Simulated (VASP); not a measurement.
# Relaxed cell of LaBi: a test of cutoff and mesh, part 2 of 2

Aim: test the relaxed volume of LaBi against cutoff and mesh. The starting structure is a measured crystal structure from the Crystallography Open Database.

VASP 6.6.1.

Results so far: reference 35.19 Å³ an atom; a cutoff of 240 eV 34.83 Å³ an atom; a 7×7×7 mesh 35.24 Å³ an atom.

The database entry behind the starting cell differs from later determinations by our own check (about 0.2 % short), so it need not match the best structure at ambient conditions.

### 5. Relaxation with a cutoff of 600 eV (continued)

Level of this step: PBEsol; plane waves and PAW (Bi_d, La) (VASP).

From OUTCAR (step 5):

```text
  Total        0.0061390      0.0061390      0.0061390      0.0000000      0.0000000     -0.0000000
  in kB        0.1397525      0.1397525      0.1397525      0.0000000      0.0000000     -0.0000000
  external PRESSURE =       0.1397525 kB  Pullay stress =       0.0000000 kB

 POSITION                                       TOTAL-FORCE (eV/Angst)
 -----------------------------------------------------------------------------------
      3.27697      3.27697      3.27697         0.000000     -0.000000      0.000000
      0.00000      0.00000      0.00000        -0.000000      0.000000     -0.000000
 -----------------------------------------------------------------------------------
    total drift:                                0.000000     -0.000000      0.000000

  FREE ENERGIE OF THE ION-ELECTRON SYSTEM (eV)
  ---------------------------------------------------
  free  energy   TOTEN  =       -11.7793690361 eV

  energy  without entropy=      -11.7795519847  energy(sigma->0) =      -11.77943002

[... 2 parts as in an earlier step ...]

[... 2 further parts left out ...]
[key lines of the parts left out:]
E-fermi :   6.9016
```

With a cutoff of 600 eV the cell ends at 35.190 Å³ an atom, +0.01 % from the reference.

### 6. Relaxation with a 16×16×16 mesh

Against step 2 the input has a 16×16×16 mesh.

Input file INCAR:

```
SYSTEM = LaBi
PREC = Accurate
ENCUT = 450
EDIFF = 1E-06
NELM = 100
ISMEAR = 1
SIGMA = 0.15
LREAL = .FALSE.
ALGO = Normal
GGA = PS
NBANDS = 19
LORBIT = 11
LWAVE = .FALSE.
LCHARG = .FALSE.
KPAR = 2
IBRION = 2
NSW = 50
ISIF = 3
EDIFFG = -0.01
```

Input file POSCAR:

```
LaBi
1.0
    0.0000000000      3.2825000000      3.2825000000
    3.2825000000      0.0000000000      3.2825000000
    3.2825000000      3.2825000000      0.0000000000
Bi La
1 1
Direct
    0.5000000000      0.5000000000      0.5000000000
    0.0000000000      0.0000000000      0.0000000000
```

Input file KPOINTS:

```
Automatic mesh
0
Gamma
16 16 16
0 0 0
```

The projector-augmented-wave data sets are Bi_d and La (PBE family, release 64).

Command:

```sh
$ mpirun -np 2 vasp_std
```

What it wrote:

```text
[... set-up lines as in an earlier step ...]
 entering main loop
       N       E                     dE             d eps       ncg     rms          rms(c)
DAV:   1     0.265112729061E+03    0.26511E+03   -0.10461E+04  5558   0.173E+03
DAV:   2     0.191695372304E+02   -0.24594E+03   -0.23887E+03  6689   0.353E+02
DAV:   3    -0.100053418902E+02   -0.29175E+02   -0.28459E+02  7178   0.161E+02
DAV:   4    -0.117909403059E+02   -0.17856E+01   -0.16962E+01 10333   0.350E+01
[...]
DAV:  11    -0.117782911473E+02   -0.77260E-04   -0.24879E-04  8334   0.719E-02    0.190E-02
DAV:  12    -0.117783138651E+02   -0.22718E-04   -0.20055E-04  9980   0.626E-02    0.500E-03
DAV:  13    -0.117783138801E+02   -0.14996E-07   -0.72117E-06  8508   0.147E-02
   1 F= -.11778314E+02 E0= -.11778350E+02  d E =-.117783E+02
[...]
N       E                     dE             d eps       ncg     rms          rms(c)
DAV:   1    -0.117965676866E+02   -0.18254E-01   -0.51810E-01  7906   0.883E+00    0.682E-01
[...]
DAV:   7    -0.117784901768E+02   -0.52492E-05   -0.13397E-05  9741   0.271E-02    0.361E-03
DAV:   8    -0.117784900153E+02    0.16151E-06   -0.32900E-06  7817   0.140E-02
   2 F= -.11778490E+02 E0= -.11778524E+02  d E =-.176135E-03
 trial-energy change:   -0.000176  1 .order   -0.000120   -0.000947    0.000706
 step:   0.6204(harm=  0.5728)  dis= 0.00000  next Energy=   -11.778621 (dE=-0.307E-03)
[...]
N       E                     dE             d eps       ncg     rms          rms(c)
DAV:   1    -0.117812122649E+02   -0.27221E-02   -0.74890E-02  7983   0.339E+00    0.259E-01
DAV:   2    -0.117790087278E+02    0.22035E-02   -0.54359E-03  9127   0.101E+00    0.102E-01
DAV:   3    -0.117786152760E+02    0.39345E-03   -0.18576E-03  8545   0.527E-01    0.112E-02
DAV:   4    -0.117786150743E+02    0.20169E-06   -0.69210E-05  9222   0.802E-02    0.863E-03
DAV:   5    -0.117786127324E+02    0.23419E-05   -0.16015E-05  8959   0.321E-02    0.465E-03
DAV:   6    -0.117786113483E+02    0.13842E-05   -0.35690E-06  7154   0.147E-02    0.264E-03
DAV:   7    -0.117786104529E+02    0.89542E-06   -0.17767E-06  6153   0.119E-02
   3 F= -.11778610E+02 E0= -.11778645E+02  d E =-.296573E-03
[...]
reached required accuracy - stopping structural energy minimisation
```

Elapsed: 2.2 min, on 2 MPI ranks of Intel Xeon Platinum 8488C (Sapphire Rapids), shared host; peak memory 0.65 GiB; 4.4 min of CPU time.

Parts of OUTCAR (step 6):

```text
  Total        0.0066100      0.0066100      0.0066100      0.0000000      0.0000000     -0.0000000
  in kB        0.1504886      0.1504886      0.1504886      0.0000000      0.0000000     -0.0000000
  external PRESSURE =       0.1504886 kB  Pullay stress =       0.0000000 kB

 POSITION                                       TOTAL-FORCE (eV/Angst)
 -----------------------------------------------------------------------------------
      3.27688      3.27688      3.27688         0.000000      0.000000      0.000000
      0.00000      0.00000      0.00000        -0.000000     -0.000000     -0.000000
 -----------------------------------------------------------------------------------
    total drift:                                0.000000     -0.000000      0.000000

  FREE ENERGIE OF THE ION-ELECTRON SYSTEM (eV)
  ---------------------------------------------------
  free  energy   TOTEN  =       -11.7786104529 eV

  energy  without entropy=      -11.7787139886  energy(sigma->0) =      -11.77864496

[... 1 part as in an earlier step ...]

[... 3 further parts left out ...]
[key lines of the parts left out:]
E-fermi :   6.8921
```

With a 16×16×16 mesh the cell ends at 35.187 Å³ an atom, +0.00 % from the reference.

### 7. Comparison

```
               run  volume (Å³/atom)  change (%)  pressure left (GPa)  core minutes
         reference            35.188           -                 0.02          2.67
a cutoff of 240 eV            34.828       -1.02                  0.0           0.9
      a 7×7×7 mesh            35.239        0.14                -0.01         0.867
a cutoff of 600 eV             35.19        0.01                 0.01           7.0
   a 16×16×16 mesh            35.187         0.0                 0.02           4.4
```

Core minutes are wall time times ranks, summed over the relaxations behind a row (those for a bulk modulus apart), on shared hosts.

### 8. What came out

```yaml
volume_of_the_reference: 35.19 Å³/atom
volume_against_the_reference_a_cutoff_of_240_ev: -1.02 %
volume_against_the_reference_a_7x7x7_mesh: +0.14 %
volume_against_the_reference_a_cutoff_of_600_ev: +0.01 %
volume_against_the_reference_a_16x16x16_mesh: +0.00 %
```

**Reading.** The volume moves most with a cutoff of 240 eV: -1.02 % against the reference (450 eV, 12×12×12 mesh). On finer settings it changes by +0.01 % with a cutoff of 600 eV and +0.00 % with a 16×16×16 mesh. A cell that shrinks at the lower cutoff is the usual mark of Pulay stress, the error that a plane-wave basis makes when it is kept while the volume changes. Further runs on this material are not shown.

[Lines on the potential files, build, host, timing and source positions are cut from VASP's logs without a mark.]

[Logs are printed without paths, hosts, clocks, repeated set-up lines and the standing remarks that a program may print on its own settings, such as how far it seeks lower states.]

[Hosts, paths, dates, database ids (printed as entryN), source tags and the programs' standing remarks are cut or masked in the printed files.]
